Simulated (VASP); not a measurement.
## LuSi2: single point with PBEsol

Crystal: LuSi2.

```
Lu Si
1.0
     3.79935    0.00000    0.00000
    -1.89967    3.29033    0.00000
     0.00000    0.00000    4.10330
Lu Si
1 2
Direct
  0.00000 0.00000 0.00000
  0.33333 0.66667 0.50000
  0.66667 0.33333 0.50000
```

```
Program                : VASP 6.6.1
Task                   : single point
Functional             : PBEsol
Potentials or basis    : VASP PAW PBE potentials, release 64 (Lu, Si)
Cutoff                 : 600 eV
k mesh                 : 13 × 13 × 10
Occupations            : fermi-dirac, width 0.05 eV
Spin                   : no spin polarisation
Dipole correction      : no
Further INCAR settings : ALGO = Normal; EDIFF = 1e-06; NBANDS = 24
```

- Pressure: 7.9 GPa
- Band gap on the k mesh: zero (an odd number of electrons rules out a gap without spin polarisation)

Stress tensor (GPa, compression positive):
```
15.54  0.00  0.00
 0.00 15.54  0.00
 0.00  0.00 -7.28
```

Levels at points of the mesh, in eV from the Fermi level:
| k point | band 13 | band 14 | band 15 | band 16 | band 17 | band 18 | band 19 | band 20 | band 21 | band 22 |
| --- | --- | --- | --- | --- | --- | --- | --- | --- | --- | --- |
| (0.00, 0.00, 0.00) | -3.42 | -3.42 | -3.37 | -2.37 | 0.40 | 1.16 | 1.16 | 2.77 | 2.77 | 3.61 |
| (0.00, 0.00, 0.50) | -5.21 | -2.56 | -2.56 | -0.93 | -0.93 | 0.72 | 0.72 | 1.37 | 2.37 | 3.63 |

Run time: 110 s on 1 thread of AMD EPYC 9R14 (Zen 4), on a shared host, peak memory 0.29 GiB.

Caveat: the cell stands under pressure; the PAW data sets were made with another functional, which shifts forces and pressure a little; spin-orbit coupling is left out, which moves the levels of the heavy elements.
